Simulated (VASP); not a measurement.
# SbAs in VASP: further runs

The runs below take SbAs through single point, with PBE+D3(BJ).

Program: VASP 6.6.1. These are calculated values, not measurements. Logs are shortened: lines on timing, memory, paths and dates and some standing lists are left out, and cuts for length are marked.

### 1 The cell of the first run

The cell holds a slab with vacuum, 4 atoms: a = 3.824 Å, b = 3.824 Å, c = 20.539 Å, α = 90.00°, β = 90.00°, γ = 120.00°.

### 2 Single point, PBE+D3(BJ) (layers slid over each other, then relaxed in part)

File INCAR:

```
ALGO = Normal
DIPOL = 0.5 0.5 0.365
EDIFF = 1E-6
ENCUT = 400
GGA = PE
GGA_COMPAT = False
IDIPOL = 3
ISIF = 2
ISMEAR = 0
IVDW = 12
LASPH = True
LCHARG = False
LDIPOL = True
LREAL = False
LWAVE = False
NBANDS = 18
NELM = 120
NELMDL = -8
PREC = Accurate
SIGMA = 0.05
```

File KPOINTS:

```
k-points
0
Gamma
  9 9 1
```

File POSCAR:

```
SbAs
1.0
    3.8235948151      0.0000000000      0.0000000000
   -1.9117974075      3.3113302437      0.0000000000
    0.0000000000      0.0000000000     20.5390142210
Sb As
2 2
Direct
    0.3333333333      0.6666666667      0.2190952278
    0.8333333333      1.0000000000      0.4366373903
    0.6666666667      0.3333333333      0.2930417090
    0.5000000000      1.3333333333      0.5105776639
```

Potentials or basis: VASP PAW PBE potentials, release 64 (Sb, As).

Launch:

```console
$ cat potpaw_PBE.64/Sb/POTCAR potpaw_PBE.64/As/POTCAR > POTCAR
$ mpirun -np 1 vasp_std > vasp.out
```

OUTCAR:

```text
EDIFF = 1E-6
   ENCUT = 400
   GGA = PE
   ISIF = 2
   ISMEAR = 0
   IVDW = 12
   LASPH = True
   LREAL = False
   NELM = 120
   NELMDL = -8
   PREC = Accurate
 IVDW          = 12

 ion  position               nearest neighbor table
   1  0.333  0.667  0.219-   3 2.68   3 2.68   3 2.68
   2  0.833  0.000  0.437-   4 2.68   4 2.68   4 2.68
   3  0.667  0.333  0.293-   1 2.68   1 2.68   1 2.68
   4  0.500  0.333  0.511-   2 2.68   2 2.68   2 2.68

  LATTYP: Found a hexagonal cell.
 ALAT       =     3.8235948151
 C/A-ratio  =     5.3716502962

  Lattice vectors:

 A1 = (   3.8235948151,   0.0000000000,   0.0000000000)
 A2 = (  -1.9117974075,   3.3113302437,   0.0000000000)
 A3 = (   0.0000000000,   0.0000000000,  20.5390142210)

Analysis of symmetry for initial positions (statically):
=====================================================================
 Subroutine PRICEL returns:
 Original cell was already a primitive cell.

 Routine SETGRP: Setting up the symmetry group for a
 hexagonal supercell.

 Subroutine GETGRP returns: Found  1 space group operations
 (whereof  1 operations were pure point group operations)
 out of a pool of 24 trial point group operations.

The static configuration has the point symmetry C_1 .

Analysis of symmetry for dynamics (positions and initial velocities):
=====================================================================
 Subroutine PRICEL returns:
 Original cell was already a primitive cell.

 Routine SETGRP: Setting up the symmetry group for a
 hexagonal supercell.

 Subroutine GETGRP returns: Found  1 space group operations
 (whereof  1 operations were pure point group operations)
 out of a pool of 24 trial point group operations.

The dynamic configuration has the point symmetry C_1 .

 Subroutine INISYM returns: Found  1 space group operations
 (whereof  1 operations are pure point group operations),
 and found     1 'primitive' translations

----------------------------------------------------------------------------------------

                                     Primitive cell

  volume of cell :     260.0483

  direct lattice vectors                    reciprocal lattice vectors
     3.823594815  0.000000000  0.000000000     0.261533988  0.150996718  0.000000000
    -1.911797407  3.311330244  0.000000000     0.000000000  0.301993437  0.000000000
     0.000000000  0.000000000 20.539014221     0.000000000  0.000000000  0.048687828

  length of vectors
     3.823594815  3.823594815 20.539014221     0.301993437  0.301993437  0.048687828

  position of ions in fractional coordinates (direct lattice)
     0.333333333  0.666666667  0.219095228
     0.833333333  0.000000000  0.436637390
     0.666666667  0.333333333  0.293041709
     0.500000000  0.333333333  0.510577664

  ion indices of the primitive-cell ions
   primitive index   ion index
                 1           1
                 2           2
                 3           3
                 4           4

----------------------------------------------------------------------------------------

 KPOINTS: k-points

Automatic generation of k-mesh.
 Grid dimensions read from file:
 generate k-points for:    9    9    1

 Generating k-lattice:

  Cartesian coordinates                     Fractional coordinates (reciprocal lattice)
     0.029059332  0.016777413  0.000000000     0.111111111 -0.000000000  0.000000000
     0.000000000  0.033554826  0.000000000     0.000000000  0.111111111  0.000000000
     0.000000000  0.000000000  0.048687828     0.000000000  0.000000000  1.000000000

  Length of vectors
     0.033554826  0.033554826  0.048687828

  Shift w.r.t. Gamma in fractional coordinates (k-lattice)
     0.000000000  0.000000000  0.000000000

 Subroutine IBZKPT returns following result:
 ===========================================

 Found     41 irreducible k-points:

 Following reciprocal coordinates:
            Coordinates               Weight
  0.000000  0.000000  0.000000      1.000000
  0.111111 -0.000000  0.000000      2.000000
  0.000000  0.111111  0.000000      2.000000
 -0.111111  0.111111  0.000000      2.000000
  0.222222  0.000000  0.000000      2.000000
  0.000000  0.222222  0.000000      2.000000
[... 16 lines left out ...]
  0.333333  0.111111  0.000000      2.000000
 -0.111111  0.444444  0.000000      2.000000
 [... further k-points ...]
   k-points           NKPTS =     41   k-points in BZ     NKDIM =     41   number of bands    NBANDS=     18
   number of dos      NEDOS =    301   number of ions     NIONS =      4
   total plane-waves  NPLWV = 109760
   dimension x,y,z NGX =    28 NGY =   28 NGZ =  140
   dimension x,y,z NGXF=    56 NGYF=   56 NGZF=  280
   ions per type =               2   2
   NGX,Y,Z   is equivalent  to a cutoff of  12.17, 12.17, 11.33 a.u.
   NGXF,Y,Z  is equivalent  to a cutoff of  24.35, 24.35, 22.66 a.u.
 SYSTEM =  unknown system
   PREC   = accura    normal or accurate (medium, high low for compatibility)
   ISTART =      0    job   : 0-new  1-cont  2-samecut
   ICHARG =      2    charge: 1-file 2-atom 10-const
   ISPIN  =      1    spin polarized calculation?
   LNONCOLLINEAR =      F non collinear calculations
   LSORBIT =      F    spin-orbit coupling
   LASPH  =      T    aspherical Exc in radial PAW
   ENCUT  =  400.0 eV  29.40 Ry    5.42 a.u.   6.24  6.24 33.49*2*pi/ulx,y,z
   NELM   =    120;   NELMIN=  2; NELMDL= -8     # of ELM steps
   EDIFF  = 0.1E-05   stopping-criterion for ELM
   LREAL  =      F    real-space projection
   EDIFFG = 0.1E-04   stopping-criterion for IOM
   NSW    =      0    number of steps for IOM
   IBRION =     -1    ionic relax: 0-MD 1-quasi-New 2-CG
   NFREE  =      0    steps in history (QN), initial steepest desc. (CG)
   ISIF   =      2    stress and relaxation
   ISYM   =      2    0-nonsym 1-usesym 2-fastsym
   POTIM  = 0.5000    time-step for ionic-motion
   TEBEG  =    0.0;   TEEND  =   0.0 temperature during run
   PSTRESS=    0.0 pullay stress
   NELECT =      20.0000    total number of electrons
   NUPDOWN=      -1.0000    fix difference up-down
   EMIN   =  10.00;   EMAX   =-10.00  energy-range for DOS
   EFERMI =   0.00;   METHOD = LEGACY
   ISMEAR =     0;   SIGMA  =   0.05  broadening in eV -4-tet -1-fermi 0-gaus
   EFERMI_NEDOS =   21; number of points for ismear=-14 and -15
   IALGO  =     38    algorithm
   IMIX   =      4    mixing-type and parameters
     AMIX     =   0.40;   BMIX     =  1.00
     AMIX_MAG =   1.60;   BMIX_MAG =  1.00
  volume/ion in A,a.u.               =      65.01       438.72
  Fermi-wavevector in a.u.,A,eV,Ry     =   0.696199  1.315626  6.594653  0.484693
  Thomas-Fermi vector in A             =   1.779183
   LORBIT       =      0    0 simple, 1 ext, 2 COOP (PROOUT), +10 PAW based schemes
   GGA     = PE    functional components
   LHFCALC =     F    Hartree Fock is set to
   AEXX    =    0.0000 exact exchange contribution
   IVDW    =    12    specifies the selected vdW correction
   LEPSILON=     F    determine dielectric tensor
   LRPA    =     F    only Hartree local field effects (RPA)
 non-spin polarized calculation
 Gauss-broadening in eV      SIGMA  =   0.05
  energy-cutoff  :      400.00
  volume of cell :      260.05
 maximum number of plane-waves:      4734
 NGX is ok and might be reduce to    28
   NGX = 13   NGY = 13   NGZ = 67

 dipolmoment           0.000000      0.000000     -0.015541 electrons x Angstroem

 number of electron      19.9999999 magnetization

 dipolmoment           0.000000      0.000000      0.030426 electrons x Angstroem

 Free energy of the ion-electron system (eV)
  ---------------------------------------------------
  ext. energy  EPLUGINS =         0.00000000
  ---------------------------------------------------
  free energy    TOTEN  =       -17.37374983 eV

  energy without entropy =      -17.37374983  energy(sigma->0) =      -17.37374983

 E-fermi :   0.0093     XC(G=0):  -4.6152

 val. band max:       -0.2354273308   @ k =   0.0000   0.1111   0.0000
 cond. band min:       0.2377257299   @ k =   0.3333   0.0000   0.0000
 fundamental gap:      0.4731530607
 Fermi energy:         0.0092898116

 k-point     1 :       0.0000    0.0000    0.0000
  band No.  band energies     occupation
      1     -13.4931      2.00000
      2     -13.2176      2.00000
      3      -8.2413      2.00000
      4      -7.1179      2.00000
      5      -2.2754      2.00000
      6      -0.9736      2.00000
[... 10 lines left out ...]
     17       3.6428      0.00000
     18       4.1432      0.00000

 k-point     2 :       0.1111   -0.0000    0.0000
  band No.  band energies     occupation
      1     -13.3471      2.00000
      2     -13.0715      2.00000
      3      -8.1871      2.00000
      4      -7.1283      2.00000
      5      -2.4125      2.00000
      6      -2.0516      2.00000
[... 10 lines left out ...]
     17       3.8406      0.00000
     18       4.3134      0.00000

 k-point     3 :       0.0000    0.1111    0.0000
  band No.  band energies     occupation
      1     -13.3465      2.00000
      2     -13.0718      2.00000
      3      -8.1802      2.00000
      4      -7.1365      2.00000
      5      -2.4214      2.00000
      6      -2.0917      2.00000
[... 10 lines left out ...]
     17       3.8416      0.00000
     18       4.3196      0.00000

 k-point     4 :      -0.1111    0.1111    0.0000
  band No.  band energies     occupation
      1     -13.3462      2.00000
      2     -13.0720      2.00000
      3      -8.1769      2.00000
      4      -7.1404      2.00000
      5      -2.4295      2.00000
      6      -2.0987      2.00000
[... 375 lines left out ...]
      4      -7.6554      2.00000
      5      -4.3502      2.00000
      6      -3.5885      2.00000
[... 10 lines left out ...]
     17       4.6903      0.00000
     18       5.1478      0.00000

 k-point    23 :       0.3333    0.1111    0.0000
  band No.  band energies     occupation
      1     -11.8011      2.00000
      2     -11.5260      2.00000
      3      -8.7699      2.00000
      4      -8.4407      2.00000
      5      -4.6539      2.00000
      6      -3.8816      2.00000
[... 10 lines left out ...]
     17       5.0918      0.00000
     18       5.5927      0.00000

 k-point    24 :      -0.1111    0.4444    0.0000
  band No.  band energies     occupation
      1     -11.7835      2.00000
      2     -11.5366      2.00000
      3      -8.7254      2.00000
      4      -8.4896      2.00000
      5      -4.6476      2.00000
      6      -3.9670      2.00000
[... 10 lines left out ...]
     17       5.1144      0.00000
     18       5.7120      0.00000

 [... further k-points ...]

------------------------ aborting loop because EDIFF is reached ----------------------------------------

 vacuum level on the upper side and lower side of the slab       (xc-potential included)         0.066        -0.344

 Edisp (eV)   -1.22967

 E8    (eV) :    -0.5687

  FORCE on cell =-STRESS in cart. coord.  units (eV):
  Direction    XX          YY          ZZ          XY          YZ          ZX
  --------------------------------------------------------------------------------------
  -------------------------------------------------------------------------------------
  Total       0.58232     0.72989     0.20578    -0.31428    -0.32479     0.50823
  in kB       3.58774     4.49690     1.26781    -1.93629    -2.00105     3.13126
  external pressure =        3.12 kB  Pullay stress =        0.00 kB

 VOLUME and BASIS-vectors are now :
 -----------------------------------------------------------------------------
  energy-cutoff  :      400.00
  volume of cell :      260.05
      direct lattice vectors                 reciprocal lattice vectors
     3.823594815  0.000000000  0.000000000     0.261533988  0.150996718  0.000000000
    -1.911797407  3.311330244  0.000000000     0.000000000  0.301993437  0.000000000
     0.000000000  0.000000000 20.539014221     0.000000000  0.000000000  0.048687828

 POSITION                                       TOTAL-FORCE (eV/Angst)
 -----------------------------------------------------------------------------------
     -0.00000      2.20755      4.50000        -0.060124      0.027777     -0.081689
      3.18633      0.00000      8.96810         0.096604     -0.055684     -0.085808
      1.91180      1.10378      6.01879        -0.066053      0.054481      0.086945
      1.27453      1.10378     10.48676         0.029573     -0.026574      0.080552
 -----------------------------------------------------------------------------------
    total drift:                                0.000228     -0.000156     -0.001017

  FREE ENERGIE OF THE ION-ELECTRON SYSTEM (eV)
  ---------------------------------------------------
  free  energy   TOTEN  =       -18.6034199112 eV

  energy  without entropy=      -18.6034199112  energy(sigma->0) =      -18.60341991

 vacuum level on the upper side and lower side of the slab         4.393         3.968
```

Wall time 4.3 min (1 thread of Intel Xeon (Emerald Rapids), shared host); peak memory 0.39 GiB.

Results:

```yaml
Free_energy: -18.6034 eV
Largest_force: 0.141 eV/Å
Band_gap_on_the_k_mesh: 0.47 eV (least direct gap 1.28 eV)
Dispersion_energy_per_atom: -0.307 eV
```

Forces in eV/Å, atoms in the order of the input:
```
Sb  -0.060  0.028 -0.082
Sb   0.097 -0.056 -0.086
As  -0.066  0.054  0.087
As   0.030 -0.027  0.081
```

Levels at points of the mesh, in eV from the valence-band top:
```
           k point  band 8  band 9  band 10  band 11  band 12  band 13
(0.00, 0.00, 0.00)   -0.53   -0.50    -0.21     1.09     2.06     2.51
```

Caveat: the cell differs from its parent crystal (layers slid over each other, then relaxed in part); semilocal functionals underestimate gaps, and a narrow one can read as zero; spin-orbit coupling is left out, which moves the levels of the heavy elements.

### 3 Single point, PBE+D3(BJ) (layers slid over each other, then relaxed in part)

File INCAR:

```
  PREC = Accurate
  ENCUT = 400
  EDIFF = 1E-6
  ISMEAR = 0
  SIGMA = 0.05
  LREAL = F
  LASPH = T
  NELM = 120
  ALGO = Normal
  ISIF = 2
  LWAVE = F
  LCHARG = F
  LDIPOL = T
  IDIPOL = 3
  DIPOL = 0.5 0.5 0.375
  GGA = PE
  IVDW = 12
  NBANDS = 18
  GGA_COMPAT = F
  NELMDL = -8
```

File KPOINTS:

```
regular mesh
0
Gamma
  9 9 1
```

File POSCAR:

```
SbAs
1.0
    3.8235948151      0.0000000000      0.0000000000
   -1.9117974075      3.3113302437      0.0000000000
    0.0000000000      0.0000000000     20.5390142210
Sb As
2 2
Direct
    0.3333333333      0.6666666667      0.2190952278
    0.6666666667      0.6666666667      0.4559620942
    0.6666666667      0.3333333333      0.2930955432
    0.3333333333      1.0000000000      0.5299242785
```

Potentials or basis: VASP PAW PBE potentials, release 64 (Sb, As).

Launch:

```console
$ cat potpaw_PBE.64/Sb/POTCAR potpaw_PBE.64/As/POTCAR > POTCAR
$ mpirun -np 1 vasp_std > vasp.out
```

Run time: 3.8 min. Hardware: 1 thread of Intel Xeon 8481C, shared host; peak memory 0.39 GiB.

The run converged. Its results:

```
Free energy                : -18.5413 eV
Largest force              : 0.122 eV/Å
Band gap on the k mesh     : 0.76 eV (least direct gap 1.32 eV)
Dispersion energy per atom : -0.291 eV
```

Forces in eV/Å, atoms in the order of the input:
```
Sb   0.020 -0.045 -0.083
Sb  -0.040  0.077 -0.085
As   0.044 -0.059  0.086
As  -0.024  0.027  0.083
```

Levels at points of the mesh, in eV from the valence-band top:
| k point | band 6 | band 7 | band 8 | band 9 | band 10 | band 11 | band 12 | band 13 | band 14 | band 15 |
| --- | --- | --- | --- | --- | --- | --- | --- | --- | --- | --- |
| (0.00, 0.00, 0.00) | -0.43 | -0.42 | -0.24 | -0.22 | -0.12 | 1.34 | 2.05 | 2.90 | 2.91 | 3.11 |

Caveat: the cell differs from its parent crystal (layers slid over each other, then relaxed in part); semilocal functionals underestimate gaps, and a narrow one can read as zero; spin-orbit coupling is left out, which moves the levels of the heavy elements.
